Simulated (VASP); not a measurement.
# YSb (I4/mmm) in VASP: a series of runs

Runs on YSb. Level: PBEsol. Tasks: single point.

Program: VASP 6.6.1. These are calculated values, not measurements. Logs are shortened: lines on timing, memory, paths and dates and some standing lists are left out, and cuts for length are marked.

## Step 1: The cell of the first run

It takes space group I4/mmm (No. 139, tetragonal). Conventional cell: a = 4.268 Å, b = 4.268 Å, c = 6.190 Å, α = 90.00°, β = 90.00°, γ = 90.00°. Y (site symmetry 4/mmm) has 6 Sb at 3.02 to 3.10 Å within 4.0 Å. Sb (site symmetry 4/mmm) has 6 Y at 3.02 to 3.10 Å within 4.0 Å.

## Step 2: Single point, PBEsol (strain -0.025 along x and y, +0.000 along z)

INCAR

```
ALGO = Normal
EDIFF = 1E-7
ENCUT = 520
GGA = PS
ISIF = 2
ISMEAR = 0
LASPH = T
LCHARG = F
LREAL = F
LWAVE = F
NBANDS = 15
NELM = 100
PREC = Accurate
SIGMA = 0.15
```

KPOINTS

```
k-points
0
Gamma
  14 14 14
```

POSCAR

```
YSb
1.0
    0.0000000000      3.0176250000      3.0950000000
    3.0176250000      0.0000000000      3.0950000000
    3.0176250000      3.0176250000      0.0000000000
Y Sb
1 1
Direct
    0.5000000000      0.5000000000      0.5000000000
    0.0000000000      0.0000000000      0.0000000000
```

Potentials or basis: VASP PAW PBE potentials, release 64 (Y_sv, Sb).

Launch:

```bash
$ cat potpaw_PBE.64/Y_sv/POTCAR potpaw_PBE.64/Sb/POTCAR > POTCAR
$ mpirun -np 1 vasp_std > vasp.out
```

OUTCAR:

```text
EDIFF = 1E-7
   ENCUT = 520
   GGA = PS
   ISIF = 2
   ISMEAR = 0
   LASPH = T
   LREAL = F
   NELM = 100
   PREC = Accurate

 ion  position               nearest neighbor table
   1  0.500  0.500  0.500-   2 3.02   2 3.02   2 3.02   2 3.02   2 3.10   2 3.10
   2  0.000  0.000  0.000-   1 3.02   1 3.02   1 3.02   1 3.02   1 3.10   1 3.10

  LATTYP: Found a body centered tetragonal cell.
 ALAT       =     4.2675662012
 C/A-ratio  =     1.4504754486

  Lattice vectors:

 A1 = (  -3.0176250000,   0.0000000000,   3.0950000000)
 A2 = (   3.0176250000,   0.0000000000,   3.0950000000)
 A3 = (   0.0000000000,   3.0176250000,  -3.0950000000)

Analysis of symmetry for initial positions (statically):
=====================================================================
 Subroutine PRICEL returns:
 Original cell was already a primitive cell.

 Routine SETGRP: Setting up the symmetry group for a
 body centered tetragonal supercell.

 Subroutine GETGRP returns: Found 16 space group operations
 (whereof 16 operations were pure point group operations)
 out of a pool of 16 trial point group operations.

The static configuration has the point symmetry D_4h.

Analysis of symmetry for dynamics (positions and initial velocities):
=====================================================================
 Subroutine PRICEL returns:
 Original cell was already a primitive cell.

 Routine SETGRP: Setting up the symmetry group for a
 body centered tetragonal supercell.

 Subroutine GETGRP returns: Found 16 space group operations
 (whereof 16 operations were pure point group operations)
 out of a pool of 16 trial point group operations.

The dynamic configuration has the point symmetry D_4h.

 Subroutine INISYM returns: Found 16 space group operations
 (whereof 16 operations are pure point group operations),
 and found     1 'primitive' translations

----------------------------------------------------------------------------------------

                                     Primitive cell

  volume of cell :      56.3665

  direct lattice vectors                    reciprocal lattice vectors
     0.000000000  3.017625000  3.095000000    -0.165693219  0.165693219  0.161550889
     3.017625000  0.000000000  3.095000000     0.165693219 -0.165693219  0.161550889
     3.017625000  3.017625000  0.000000000     0.165693219  0.165693219 -0.161550889

  length of vectors
     4.322624855  4.322624855  4.267566201     0.284617595  0.284617595  0.284617595

  position of ions in fractional coordinates (direct lattice)
     0.500000000  0.500000000  0.500000000
     0.000000000  0.000000000  0.000000000

  ion indices of the primitive-cell ions
[... 82 lines left out ...]
   ISYM   =      2    0-nonsym 1-usesym 2-fastsym
   POTIM  = 0.5000    time-step for ionic-motion
   TEBEG  =    0.0;   TEEND  =   0.0 temperature during run
   PSTRESS=    0.0 pullay stress
   NELECT =      16.0000    total number of electrons
   NUPDOWN=      -1.0000    fix difference up-down
   EMIN   =  10.00;   EMAX   =-10.00  energy-range for DOS
   EFERMI =   0.00;   METHOD = LEGACY
   ISMEAR =     0;   SIGMA  =   0.15  broadening in eV -4-tet -1-fermi 0-gaus
   EFERMI_NEDOS =   21; number of points for ismear=-14 and -15
   IALGO  =     38    algorithm
   IMIX   =      4    mixing-type and parameters
     AMIX     =   0.40;   BMIX     =  1.00
     AMIX_MAG =   1.60;   BMIX_MAG =  1.00
  volume/ion in A,a.u.               =      28.18       190.19
  Fermi-wavevector in a.u.,A,eV,Ry     =   1.075906  2.033168 15.749754  1.157574
  Thomas-Fermi vector in A             =   2.211776
   LORBIT       =      0    0 simple, 1 ext, 2 COOP (PROOUT), +10 PAW based schemes
   GGA     = PS    functional components
   LHFCALC =     F    Hartree Fock is set to
   AEXX    =    0.0000 exact exchange contribution
   IVDW    =     0    specifies the selected vdW correction
   LEPSILON=     F    determine dielectric tensor
   LRPA    =     F    only Hartree local field effects (RPA)
 non-spin polarized calculation
 Gauss-broadening in eV      SIGMA  =   0.15
  energy-cutoff  :      520.00
  volume of cell :       56.37
 maximum number of plane-waves:      1536
   NGX = 17   NGY = 17   NGZ = 15

 number of electron      16.0000001 magnetization

 Free energy of the ion-electron system (eV)
  ---------------------------------------------------
  ext. energy  EPLUGINS =         0.00000000
  ---------------------------------------------------
  free energy    TOTEN  =       -13.76588878 eV

  energy without entropy =      -13.76216187  energy(sigma->0) =      -13.76402532

 E-fermi :   5.3831     XC(G=0): -10.0065

 val. band max:        5.3791896818   @ k =   0.1429   0.1429   0.0000
 cond. band min:       5.3879801042   @ k =   0.4286   0.3571   0.0000
 fundamental gap:      0.0087904224
 Fermi energy:         5.3831267248

 k-point     1 :       0.0000    0.0000    0.0000
  band No.  band energies     occupation
      1     -37.2041      2.00000
      2     -17.2105      2.00000
      3     -17.2037      2.00000
      4     -17.2037      2.00000
      5      -4.6561      2.00000
      6       6.1948      0.00000
      7       6.2603      0.00000
      8       6.2603      0.00000
      9       6.3464      0.00000
     10       6.5195      0.00000
     11       6.5195      0.00000
     12       7.0713      0.00000
     13       7.2173      0.00000
     14       9.7290      0.00000
[... 401 lines left out ...]
      2     -17.2676      2.00000
      3     -17.2166      2.00000
      4     -17.2156      2.00000
      5      -3.9564      2.00000
      6       2.8842      2.00000
      7       4.2656      2.00000
      8       4.6573      2.00000
      9       6.3420      0.00000
     10       7.6802      0.00000
     11       8.0709      0.00000
     12       9.0812      0.00000
     13       9.9852      0.00000
     14      12.1122      0.00000
     15      13.3457      0.00000

 [... further k-points ...]
[... 5 lines left out ...]
  --------------------------------------------------------------------------------------
  -------------------------------------------------------------------------------------
  Total        0.8552900      0.8552900     -0.4627085      0.0000000      0.0000000      0.0000000
  in kB       24.3109981     24.3109981    -13.1521546      0.0000000      0.0000000      0.0000000
  external PRESSURE =      11.8232805 kB  Pullay stress =       0.0000000 kB

 VOLUME and BASIS-vectors are now :
 -----------------------------------------------------------------------------
  energy-cutoff  :      520.00
  volume of cell :       56.37
      direct lattice vectors                 reciprocal lattice vectors
     0.000000000  3.017625000  3.095000000    -0.165693219  0.165693219  0.161550889
     3.017625000  0.000000000  3.095000000     0.165693219 -0.165693219  0.161550889
     3.017625000  3.017625000  0.000000000     0.165693219  0.165693219 -0.161550889

 POSITION                                       TOTAL-FORCE (eV/Angst)
 -----------------------------------------------------------------------------------
      3.01762      3.01762      3.09500         0.000000     -0.000000     -0.000000
      0.00000      0.00000      0.00000        -0.000000      0.000000      0.000000
 -----------------------------------------------------------------------------------
    total drift:                               -0.000000     -0.000000      0.000000

  FREE ENERGIE OF THE ION-ELECTRON SYSTEM (eV)
  ---------------------------------------------------
  free  energy   TOTEN  =       -13.7658887767 eV

  energy  without entropy=      -13.7621618699  energy(sigma->0) =      -13.76402532
```

OSZICAR:

```text
N       E                     dE             d eps       ncg     rms          rms(c)
DAV:   1     0.528564206403E+02    0.52856E+02   -0.69135E+03  7328   0.929E+02
DAV:   2    -0.105026886775E+02   -0.63359E+02   -0.59778E+02  9833   0.208E+02
DAV:   3    -0.144180087447E+02   -0.39153E+01   -0.38715E+01 12149   0.361E+01
DAV:   4    -0.145225606237E+02   -0.10455E+00   -0.10451E+00  9160   0.537E+00
DAV:   5    -0.145247932183E+02   -0.22326E-02   -0.22325E-02 10427   0.675E-01    0.272E+01
DAV:   6    -0.138397790770E+02    0.68501E+00   -0.81564E-01  8241   0.533E+00    0.192E+01
DAV:   7    -0.137970112613E+02    0.42768E-01   -0.58724E-01 10212   0.452E+00    0.347E+00
DAV:   8    -0.137676072070E+02    0.29404E-01   -0.16457E-01  7985   0.257E+00    0.461E-01
DAV:   9    -0.137658449618E+02    0.17622E-02   -0.10548E-02  8181   0.735E-01    0.209E-01
DAV:  10    -0.137658797926E+02   -0.34831E-04   -0.44860E-04  9864   0.157E-01    0.208E-01
DAV:  11    -0.137658928748E+02   -0.13082E-04   -0.80427E-05  9021   0.806E-02    0.972E-02
DAV:  12    -0.137658896806E+02    0.31942E-05   -0.38373E-06  9646   0.171E-02    0.125E-02
DAV:  13    -0.137658888083E+02    0.87232E-06   -0.15390E-06 11356   0.643E-03    0.405E-03
DAV:  14    -0.137658887767E+02    0.31554E-07   -0.59101E-08  6042   0.165E-03
   1 F= -.13765889E+02 E0= -.13764025E+02  d E =-.372691E-02
```

It took 72 s on 1 thread of Intel Xeon 6975P-C (Granite Rapids), shared host; peak memory 0.36 GiB.

Results:

| Item | Value |
| --- | --- |
| Free energy | -13.7659 eV |
| Pressure | 1.2 GPa |
| Band gap on the k mesh | zero (band 8 reaches 6.26 eV, above the bottom of band 9 at 4.81 eV) |

Caveat: the cell differs from its parent crystal (strain -0.025 along x and y, +0.000 along z); the PAW data sets were made with another functional, which shifts forces and pressure a little; spin-orbit coupling is left out, which moves the levels of the heavy elements.

## Step 3: Single point, PBEsol (strain +0.000 along x and y, -0.025 along z)

INCAR

```
SYSTEM = YSb
  ALGO = Normal
  EDIFF = 1E-6
  ENCUT = 520
  GGA = PS
  ISIF = 2
  ISMEAR = 0
  LASPH = .True.
  LCHARG = .False.
  LREAL = .False.
  LWAVE = .False.
  NBANDS = 15
  NELM = 60
  PREC = Accurate
  SIGMA = 0.15
```

KPOINTS

```
k-points
0
Gamma
  14 14 14
  0 0 0
```

POSCAR

```
YSb
1.0
    0.0000000000      3.0950000000      3.0176250000
    3.0950000000      0.0000000000      3.0176250000
    3.0950000000      3.0950000000      0.0000000000
Y Sb
1 1
Direct
    0.5000000000      0.5000000000      0.5000000000
    0.0000000000      0.0000000000      0.0000000000
```

Potentials or basis: VASP PAW PBE potentials, release 64 (Y_sv, Sb).

Launch:

```bash
$ cat potpaw_PBE.64/Y_sv/POTCAR potpaw_PBE.64/Sb/POTCAR > POTCAR
$ mpirun -np 1 vasp_std > vasp.out
```

Run time: 81 s. Hardware: 1 thread of Intel Xeon 6975P-C (Granite Rapids), shared host; peak memory 0.39 GiB.

The run converged. Its results:

| Quantity | Value |
| --- | --- |
| Free energy | -13.7682 eV |
| Pressure | -0.5 GPa |
| Band gap on the k mesh | zero (band 8 reaches 6.03 eV, above the bottom of band 9 at 4.66 eV) |

Stress tensor (GPa, compression positive):
```
-1.72  0.00  0.00
 0.00 -1.72  0.00
 0.00  0.00  1.97
```

Levels at points of the mesh, in eV from the Fermi level:
| k point | band 4 | band 5 | band 6 | band 7 | band 8 | band 9 | band 10 | band 11 | band 12 | band 13 |
| --- | --- | --- | --- | --- | --- | --- | --- | --- | --- | --- |
| (0.00, 0.00, 0.00) | -22.68 | -9.95 | 0.78 | 0.78 | 0.84 | 1.02 | 1.02 | 1.19 | 1.67 | 1.77 |
| (0.50, 0.00, 0.00) | -22.68 | -8.40 | -4.29 | -1.83 | -1.81 | 2.91 | 2.98 | 3.21 | 3.37 | 6.01 |
| (0.50, 0.50, 0.00) | -22.73 | -8.71 | -2.84 | -0.81 | -0.81 | -0.53 | 2.62 | 2.95 | 3.62 | 3.62 |
| (0.50, 0.00, 0.50) | -22.72 | -8.76 | -2.97 | -0.68 | -0.65 | -0.52 | 2.55 | 3.01 | 3.58 | 3.69 |

Caveat: the cell differs from its parent crystal (strain +0.000 along x and y, -0.025 along z); the PAW data sets were made with another functional, which shifts forces and pressure a little; spin-orbit coupling is left out, which moves the levels of the heavy elements.
